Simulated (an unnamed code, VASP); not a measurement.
# PtS2 in two plane-wave programs

One calculation is typed for both programs; each brings its own data sets and cutoff. How far apart do they land? The cell is taken from a series of VASP runs on this material, whose earlier steps may have relaxed, scaled or displaced it; both programs get it as it stands. Other levels of theory on this material are compared in a session of their own.

Calculated with the unnamed code; plane waves, with VASP 6.6.1 beside it; band structure at LDA, spin-orbit coupling.

### 1. Set-up

The structure is trigonal, space group P-3m1 (No. 164). The conventional cell has a = 3.543 Å, b = 3.543 Å, c = 5.039 Å, α = 90.00°, β = 90.00°, γ = 120.00°. Nearest to Pt lie 6 S at 2.37 Å. S has 3 Pt at 2.37 Å nearest. Farther neighbours and most contacts between anions are not listed.

### 2. The unnamed code: band structure, LDA, spin-orbit coupling

The unnamed code runs on its fully relativistic PAW (standard-fr) files.

The same path points are solved in both programs, so levels can be compared one by one.

input.yaml

```yaml
crystal:
  lattice:
    - [3.5432, 0.0, 0.0]
    - [-1.7716, 3.0685012107, 0.0]
    - [0.0, 0.0, 5.0388]
  atoms:
    - { symbol: Pt, position: [0.0, 0.0, 0.0] }
    - { symbol: S, position: [0.6666666667, 0.3333333333, 0.7611866065] }
    - { symbol: S, position: [0.3333333333, 0.6666666667, 0.2388133935] }
hamiltonian:
  xc: lda
  pseudopotentials: { kind: paw_fr }
magnetization:
  noncollinear: true
  spin_orbit: true
kpoints:
  mp_grid: { grid: [9, 9, 4] }
  band_path:
    path:
      - [0.0, 0.0, 0.0]
      - [0.05556, 0.0, 0.0]
      - [0.16667, 0.0, 0.0]
      - [0.33333, 0.0, 0.0]
      - [0.5, 0.0, 0.0]
      - [0.46296, 0.07407, 0.0]
      - [0.40741, 0.18519, 0.0]
      - [0.35185, 0.2963, 0.0]
      - [0.33333, 0.33333, 0.0]
      - [0.2963, 0.2963, 0.0]
      - [0.18519, 0.18519, 0.0]
      - [0.07407, 0.07407, 0.0]
      - [0.0, 0.0, 0.0]
      - [0.0, 0.0, 0.16667]
      - [0.0, 0.0, 0.33333]
      - [0.0, 0.0, 0.5]
      - [0.11111, 0.0, 0.5]
      - [0.33333, 0.0, 0.5]
      - [0.5, 0.0, 0.5]
      - [0.46296, 0.07407, 0.5]
      - [0.40741, 0.18519, 0.5]
      - [0.35185, 0.2963, 0.5]
      - [0.2963, 0.2963, 0.5]
      - [0.18519, 0.18519, 0.5]
      - [0.07407, 0.07407, 0.5]
      - [0.5, 0.0, 0.5]
      - [0.5, 0.0, 0.33333]
      - [0.5, 0.0, 0.16667]
      - [0.5, 0.0, 0.0]
      - [0.33333, 0.33333, 0.11111]
      - [0.33333, 0.33333, 0.27778]
      - [0.33333, 0.33333, 0.5]
    npoints: 1
scf:
  occupations: { method: gaussian, width: 0.03 }
  n_extra_bands: 14
output:
  forces: true
  stress: true
  eigenvalues: true
  write_density: true
  write_potential: true
  elf: true
  volumetric_format: npy
```

Command:

```sh
$ dft run input.yaml --threads 2 --pin off --max-ram 4608MiB --backend cpu --events-out ev --progress --plain --runs-dir out
```

Numbers of over 12 decimals in the logs are rounded to 6 here.

Log:

```text
scf.n_extra_bands = 14 over 30 filled bands (N_el = 30.0): the run solves 44 bands
Engine: dft, aarch64-unknown-linux-gnu
Pseudopotentials: kind: paw_fr
Pseudopotential: Pt, paw_fr, valence charge 18, recommended cutoff 420 eV (normal), Pt.paw#standard-fr
Pseudopotential: S, paw_fr, valence charge 6, recommended cutoff 420 eV (normal), S.paw#standard-fr
Functional definition: SPW92
  exchange = slater_x
  correlation = pw_c
non-collinear run that drives no moment, with spin-orbit: no starting moment large enough to seed its density (crystal.atoms[].spin), no starting occupations that ask for one, no magnetisation constraint and no magnetic field, so the semilocal B_xc is pinned to zero
Crystal: 3 atoms, lattice volume = 54.783 Å³
Basis set: ecut = 420 eV, 1043 PW (Γ)
Bands: 44, of which v1, the nominal top of the filled ones, is band 30 counted from 1 (29 counted from 0)
Symmetry: 12 space group operations + 12 with time reversal
Magnetic group: BNS 164.86 (UNI 1316), of the structure as read, at distance tolerance 3.8e-5 Å
k-points: 43 of 324
Projection manifold: j_resolved (fully-relativistic pseudo-atomic orbitals)
Non-local potential: Pt, projectors of the file, l = 0: 3, l = 1: 4, l = 2: 4, l = 3: 2
Non-local potential: S, projectors of the file, l = 0: 2, l = 1: 4, l = 2: 4
PAW form: soft (Blöchl's): semilocal exchange-correlation on the pseudo side does not see the compensation charge
PAW frozen core: Pt, regenerated for the run's functional, and the local potential with it (the file was generated under x = pbe(κ = 0.804, μ = 0.219515), c = pbe(β = 0.066725))
PAW frozen core: S, regenerated for the run's functional, and the local potential with it (the file was generated under x = pbe(κ = 0.804, μ = 0.219515), c = pbe(β = 0.066725))
PAW one-centre angular grid: Pt, 590 points (default); XC on 64 Gauss nodes
PAW one-centre angular grid: S, 110 points (default); XC on 64 Gauss nodes
Initial density: superposition of atomic densities (chi_scale 0.1, normalization cell, long waves kept (reshape's long-wave potential 0.01 eV rms))
Initial wavefunctions: pseudopotential atomic-orbital guess
Functional: x = slater, c = lda
SCF iter   1: F=—  HF=-14019.292618 eV  |F-HF|=—  |Δ(HF+E_count)|=         —  Δρ=8.10e-2  dr2=2.96e0  dr2_m=0.00e0 (ungated)  ethr=3.10e-3  |M|=0.00e0 ∫|m|=0.00e0 μB  |m|>n=0.0e0 m-floor=0.0e0 τ_xc=0.0e0  β_m=0.30  ⟨swp⟩=7.0  Hψ=4540  notcnv=0  defer=36
preconditioner: auto → Resta (q_TF=auto, 2.468 Å⁻¹)  ε∞=5.0  [insulator: Δε(μ)=1.141 eV  Ē_g=11.713 eV  σ=0.030 eV  W_gap=1.00  n_scr=20 (ndim 8)  ℏωp=23.5 eV  f_vac=0.003  D(μ)=0.00/eV (n_scr^D=0)  ε∞_Penn≈5.0]
spin=Noncollinear: Resta preconditioning applied to the charge; magnetization (m_x, m_y, m_z) channels mix plain (no charge-response kernel on spin).
SCF iter   2: F=—  HF=-14018.751970 eV  |F-HF|=—  |Δ(HF+E_count)|=   5.41e-1  Δρ=4.21e-2  dr2=3.93e-1  dr2_m=0.00e0 (ungated)  ethr=3.10e-3  |M|=0.00e0 ∫|m|=0.00e0 μB  |m|>n=0.0e0 m-floor=0.0e0 τ_xc=0.0e0  β_m=0.38  ⟨swp⟩=2.5  Hψ=1609  notcnv=0  defer=416
SCF iter   3: F=—  HF=-14018.671027 eV  |F-HF|=—  |Δ(HF+E_count)|=   8.09e-2  Δρ=2.03e-2  dr2=8.26e-2  dr2_m=0.00e0 (ungated)  ethr=1.31e-3  |M|=0.00e0 ∫|m|=0.00e0 μB  |m|>n=0.0e0 m-floor=0.0e0 τ_xc=0.0e0  β_m=0.67  ⟨swp⟩=3.0  Hψ=1178  notcnv=0  defer=418
SCF iter   4: F=—  HF=-14018.649868 eV  |F-HF|=—  |Δ(HF+E_count)|=   2.12e-2  Δρ=1.42e-3  dr2=1.18e-3  dr2_m=0.00e0 (ungated)  ethr=2.75e-4  |M|=0.00e0 ∫|m|=0.00e0 μB  |m|>n=0.0e0 m-floor=0.0e0 τ_xc=0.0e0  β_m=0.75  ⟨swp⟩=2.8  Hψ=1193  notcnv=0  defer=418
SCF iter   5: F=—  HF=-14018.649784 eV  |F-HF|=—  |Δ(HF+E_count)|=   8.39e-5  Δρ=5.10e-4  dr2=1.07e-4  dr2_m=0.00e0 (ungated)  ethr=3.94e-6  |M|=0.00e0 ∫|m|=0.00e0 μB  |m|>n=0.0e0 m-floor=0.0e0 τ_xc=0.0e0  β_m=0.88  ⟨swp⟩=2.4  Hψ=1349  notcnv=0  defer=418
SCF iter   6: F=—  HF=-14018.649800 eV  |F-HF|=—  |Δ(HF+E_count)|=   1.61e-5  Δρ=7.77e-5  dr2=2.54e-6  dr2_m=0.00e0 (ungated)  ethr=3.58e-7  |M|=0.00e0 ∫|m|=0.00e0 μB  |m|>n=0.0e0 m-floor=0.0e0 τ_xc=0.0e0  β_m=0.94  ⟨swp⟩=2.3  Hψ=1220  notcnv=0  defer=418
SCF iter   7: F=—  HF=-14018.649802 eV  |F-HF|=—  |Δ(HF+E_count)|=   1.37e-6  Δρ=1.09e-5  dr2=4.11e-8  dr2_m=0.00e0 (ungated)  ethr=3.33e-10  |M|=0.00e0 ∫|m|=0.00e0 μB  |m|>n=0.0e0 m-floor=0.0e0 τ_xc=0.0e0  β_m=0.97  ⟨swp⟩=12.5  Hψ=7352  notcnv=0
SCF iter   8: F=-14018.649802 eV  HF=-14018.649802 eV  |F-HF|=1.15e-10  |Δ(HF+E_count)|=   1.97e-8  Δρ=1.39e-6  dr2=7.08e-10  dr2_m=0.00e0 (ungated)  ethr=1.37e-10  |M|=0.00e0 ∫|m|=0.00e0 μB  |m|>n=0.0e0 m-floor=0.0e0 τ_xc=0.0e0  ⟨swp⟩=5.3  Hψ=4649  notcnv=0
SCF 1 converged in 8 iterations: F = -14018.649802 eV  dr2 = 7.08e-10
  greatest PAW one-centre occupation: 1.000 electrons in one spin orbital (limit 2), on the Pt atom at site 0 (counted from 0), in its partial waves of l = 0
NSCF: frozen V_eff on 32 k-points
SCF converged after 8 iterations
Magnetization: |M| = 0.0000 μB,  M = (+0.0000, +0.0000, +0.0000) μB
Absolute magnetization: 0.0000 μB (∫|m|)
  site 0: m = (+0.0000, +0.0000, +0.0000) μB, |m| = 0.0000 μB  (R = 0.98 Å)
  site 1: m = (+0.0000, +0.0000, +0.0000) μB, |m| = 0.0000 μB  (R = 0.98 Å)
  site 2: m = (+0.0000, +0.0000, +0.0000) μB, |m| = 0.0000 μB  (R = 0.98 Å)
Free energy (F): -14018.649802 eV
Harris-Foulkes:  -14018.649802 eV  (|F-HF|=1.15e-10)
Internal energy: -14018.649802 eV  (E = F + TS)
E sigma→0 (E₀):  -14018.649802 eV
Fermi energy:    11.112320 eV
--- Per-component energies (eV) ---
  E_band       = -331.161519
  E_kinetic    = 852.349860
  E_local      = -3071.444241  (includes V_loc(G=0)·N_el)
  E_nonlocal   = 252.631514
  E_hartree    = 1207.421727
  E_xc         = -453.543501
  E_vxc        = -479.128928  (∫ρ·V_xc dr)
  E_paw        = -10339.623467  (= ΣΔE_a)
  E_vpaw       = -300.414456  (= ΣTr[D̂ρ^β])
  E_aug_tail   = 0.000133  (compensation charges beyond the density's cutoff)
  E_ewald      = -2467.221211
  E_core_change = 0.779386  (= ΣΔE_core)
  E_smearing   = -0.000000  (= −TS)
  E_closure    = -0.000000  (closes the sum)
  Σ components = -14018.649802   (vs F -14018.649802, Δ=0.00e0)
--- Forces (eV/Å), atoms counted from 1 ---
  atom   1  Pt    -0.00000000     0.00000000     0.00000000
  atom   2  S      0.00000000    -0.00000000    -0.01913131
  atom   3  S     -0.00000000     0.00000000     0.01913131
  max |Σ_I F_I| component: 8.42e-30 eV/Å
--- Stress (GPa, compression-positive) ---
       -1.053334       0.000000       0.000000
        0.000000      -1.053334       0.000000
        0.000000       0.000000      -1.784647
  P = ⅓ Tr σ = -1.2971 GPa (-12.971 kbar)
--- Band table (eV; the first three rows and the last of 43) ---
  k-point 0: bands = [... 26 lower, 9.7868, 9.7868, 10.7748, 10.7748, 12.7613, 12.7613, 13.0400, 13.0400, ... 10 higher]
  k-point 1: bands = [... 26 lower, 9.6501, 9.6501, 10.1558, 10.1558, 13.0462, 13.0462, 13.3120, 13.3120, ... 10 higher]
  k-point 2: bands = [... 26 lower, 9.5264, 9.5264, 9.7432, 9.7432, 13.3387, 13.3387, 13.6109, 13.6109, ... 10 higher]
  k-point 42: bands = [... 26 lower, 8.7770, 8.7770, 8.9791, 8.9791, 12.8943, 12.8943, 12.9153, 12.9153, ... 10 higher]
```

The job ended after 31 s (2 threads of Arm Neoverse N1, shared host; peak memory 0.5 GiB).

### 3. VASP: band structure, LDA, spin-orbit coupling

The same cell, functional (in two slightly different forms), mesh and smearing now go to VASP, with its own data sets and cutoff.

Lines of VASP's logs that name or quote its potential files are left out.

INCAR

```
SYSTEM = PtS2
PREC = Accurate
ENCUT = 350
EDIFF = 1E-06
NELM = 100
ISMEAR = 0
SIGMA = 0.03
LREAL = .FALSE.
ALGO = Normal
GGA = CA
LNONCOLLINEAR = .TRUE.
MAGMOM = 0 0 0 0 0 0 0 0 0
NBANDS = 34
GGA_COMPAT = .FALSE.
LASPH = .TRUE.
LSORBIT = .TRUE.
LMAXMIX = 4
LORBIT = 11
LWAVE = .FALSE.
LCHARG = .FALSE.
KPAR = 4
```

POSCAR

```
PtS2
1.0
    3.5432000000      0.0000000000      0.0000000000
   -1.7716000000      3.0685012107      0.0000000000
    0.0000000000      0.0000000000      5.0388000000
Pt S
1 2
Direct
    0.0000000000      0.0000000000      0.0000000000
    0.6666666667      0.3333333333      0.7611866065
    0.3333333333      0.6666666667      0.2388133935
```

KPOINTS

```
Automatic mesh
0
Gamma
9 9 4
0 0 0
```

KPOINTS_OPT

```
Line mode
10
Line-mode
Reciprocal
  0.00000000   0.00000000   0.00000000 GAMMA
  0.50000000   0.00000000   0.00000000 M

  0.50000000   0.00000000   0.00000000 M
  0.33333333   0.33333333   0.00000000 K

  0.33333333   0.33333333   0.00000000 K
  0.00000000   0.00000000   0.00000000 GAMMA

  0.00000000   0.00000000   0.00000000 GAMMA
  0.00000000   0.00000000   0.50000000 A

  0.00000000   0.00000000   0.50000000 A
  0.50000000   0.00000000   0.50000000 L

  0.50000000   0.00000000   0.50000000 L
  0.33333333   0.33333333   0.50000000 H

  0.33333333   0.33333333   0.50000000 H
  0.00000000   0.00000000   0.50000000 A

  0.50000000   0.00000000   0.50000000 L
  0.50000000   0.00000000   0.00000000 M

  0.33333333   0.33333333   0.00000000 K
  0.33333333   0.33333333   0.50000000 H
```

PAW data sets: Pt and S (LDA family, release 64).

Command:

```sh
$ mpirun -np 4 vasp_ncl
```

Log:

```text
[banner, memory and clock lines left out]
running    4 mpi-ranks, on    1 nodes
 distrk:  each k-point on    1 cores,    4 groups
 distr:  one band on    1 cores,    1 groups

 POSCAR found type information on POSCAR PtS
 POSCAR found :  2 types and       3 ions
 LDA part: xc-table for (Slater(with rela. corr.)+CA(PZ))
 , standard interpolation
 POSCAR, INCAR and KPOINTS ok, starting setup
 FFT: planning ... GRIDC
 FFT: planning ... GRID_SOFT
 FFT: planning ... GRID
 WAVECAR not read
 entering main loop
       N       E                     dE             d eps       ncg     rms          rms(c)
DAV:   1     0.902314283540E+02    0.90231E+02   -0.80670E+03  2988   0.840E+02
DAV:   2    -0.143485602895E+02   -0.10458E+03   -0.98869E+02  3476   0.205E+02
DAV:   3    -0.198863770199E+02   -0.55378E+01   -0.54590E+01  3652   0.466E+01
DAV:   4    -0.199691421030E+02   -0.82765E-01   -0.82661E-01  3546   0.645E+00
DAV:   5    -0.199707868276E+02   -0.16447E-02   -0.16443E-02  3636   0.874E-01    0.206E+01
DAV:   6    -0.188190559763E+02    0.11517E+01   -0.56014E+00  3002   0.259E+01    0.131E+01
DAV:   7    -0.185990501072E+02    0.22001E+00   -0.11284E+00  3022   0.116E+01    0.646E+00
DAV:   8    -0.185685536065E+02    0.30497E-01   -0.85167E-02  3422   0.177E+00    0.239E+00
DAV:   9    -0.185590138454E+02    0.95398E-02   -0.11978E-02  3330   0.127E+00    0.525E-01
DAV:  10    -0.185586422828E+02    0.37156E-03   -0.34669E-03  3450   0.438E-01    0.194E-01
DAV:  11    -0.185586428804E+02   -0.59763E-06   -0.25605E-04  3354   0.128E-01    0.878E-02
DAV:  12    -0.185586467640E+02   -0.38836E-05   -0.12151E-05  3502   0.381E-02    0.321E-02
DAV:  13    -0.185586460542E+02    0.70979E-06   -0.11874E-06  2604   0.117E-02
   1 F= -.18558646E+02 E0= -.18558646E+02  d E =-.591097E-13  mag=    -0.0000    -0.0000     0.0000
 Start KPOINTS_OPT (optional k-point list driver)
k-point batch [1-43\90]
       N       E                     dE             ncg
DAV:   1     0.565391062195E+04   -0.78288E+04     2996
DAV:   2     0.111714482286E+04   -0.45368E+04     3632
DAV:   3     0.901505900184E+03   -0.21564E+03     3578
DAV:   4     0.898342332430E+03   -0.31636E+01     3540
DAV:   5     0.898274758888E+03   -0.67574E-01     3500
DAV:   6     0.898272600966E+03   -0.21579E-02     3682
DAV:   7     0.898272545412E+03   -0.55553E-04     3540
DAV:   8     0.898272543191E+03   -0.22218E-05     2760
DAV:   9     0.898272543032E+03   -0.15817E-06     2182
[...]
k-point batch [87-90\90]
       N       E                     dE             ncg
DAV:   1     0.239302059688E+05   -0.24039E+04      280
DAV:   2     0.235431056075E+05   -0.38710E+03      322
DAV:   3     0.235269086836E+05   -0.16197E+02      344
DAV:   4     0.235266731875E+05   -0.23550E+00      342
DAV:   5     0.235266690151E+05   -0.41724E-02      312
DAV:   6     0.235266688930E+05   -0.12210E-03      342
DAV:   7     0.235266688891E+05   -0.39090E-05      318
DAV:   8     0.235266688890E+05   -0.11186E-06      230
```

(Continued in part 2 of 2.)

[Lines on the potential files, build, host, timing and source positions are cut from VASP's logs without a mark.]

[Logs are printed without paths, hosts, clocks, repeated set-up lines and the standing remarks that a program may print on its own settings, such as how far it seeks lower states.]

[Hosts, paths, dates, database ids (printed as entryN), source tags and the programs' standing remarks are cut or masked in the printed files.]
